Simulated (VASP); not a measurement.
# YCo2Ge2: energy above the lowest point against volume scale, fitted and tested on a withheld row

System: YCo2Ge2, 1 Y, 2 Co and 2 Ge in the cell, space group I4/mmm. From the study “YCo2Ge2: structure and properties in VASP”.

Method: LDA, zero-moment start; plane waves and PAW (Y_sv, Co, Ge_d) (VASP 6.6.1). Settings shared by all rows: PAW datasets (Y_sv, Co, Ge_d), PAW release LDA 64, 7×7×7 k-mesh, ENCUT 410 eV, ISMEAR 1, SIGMA 0.2 eV. At LDA the magnetic starts gave no state below the non-magnetic one; other levels were not tested for magnetism. Spin-orbit coupling is left out; it would split some degenerate bands. With an odd electron count and no spin the cell is a metal by construction. Modes at Γ alone can't show that the crystal is stable at other wave vectors. No search among competing phases was made, and a listed structure need not be the one stable at ambient conditions. All values are for a static lattice at zero temperature.

The table, with one value held back:

```
volume scale  energy above the lowest point (meV/atom)
        0.94                                     33.11
        0.96                                     14.73
        0.98                                      3.95
           1                                      0.00
        1.02                                      2.17
        1.04                                         ?
        1.06                                     22.33
```

Fit the rows given and predict the energy above the lowest point at volume scale = 1.04.

**Law.** Energy against volume follows the Birch–Murnaghan form, which is a polynomial in the Eulerian strain: third order, a cubic in t = (V/1)^(−2/3) − 1. In symbols, E = c0 + c1 t + c2 t² + c3 t³, with energy above the lowest point in meV/atom.

**Fit.** Least squares on 6 rows gives c0 = 0.0051392, c1 = 58.7007, c2 = 17088 and c3 = 4414.26.

```
volume scale          t  computed     fit  computed − fit
        0.94   0.042113     33.11  33.112          -0.002
        0.96   0.027588     14.73  14.723           0.007
        0.98    0.01356      3.95   3.954          -0.004
           1          0      0.00   0.005          -0.005
        1.02  -0.013115      2.17   2.165           0.005
        1.06  -0.038101     22.33  22.331          -0.001
```

The slope vanishes at t = -0.001719, so the minimum lies at V = 1 × (1 + t)^(−3/2) = 1.003.

Shape and fractional positions are held, so this modulus can lie above that of a cell free to relax.

**Prediction.** At volume scale = 1.04, t = -0.025808, so the law predicts 9.796 meV/atom. The computed value is 9.80 meV/atom, within one unit of its last digit of the prediction. The row lies between fitted rows, so this is an interpolation. The miss is of the size of the rounding of the printed values.

Wall times in the study that this comes from, which may hold more runs than are used here (VASP, SCF, LDA, spin-polarised, YCo2Ge2, 5 atoms, k-mesh 7×7×7, cutoff 410 eV): 6 runs, 27 to 29 s each, on 8 MPI ranks of Intel Xeon Platinum 8375C at 2.90GHz (Ice Lake), shared host.

[Lines on the potential files, build, host, timing and source positions are cut from VASP's logs without a mark.]

[Logs are printed without paths, hosts, clocks, repeated set-up lines and the standing remarks that a program may print on its own settings, such as how far it seeks lower states.]

[Hosts, paths, dates, database ids (printed as entryN), source tags and the programs' standing remarks are cut or masked in the printed files.]

[A measured line is paired with the nearest computed mode of its activity, which favours agreement.]

[In band tables of VASP the shares of atoms and orbitals are scaled to a sum of 1 inside the atoms' spheres.]
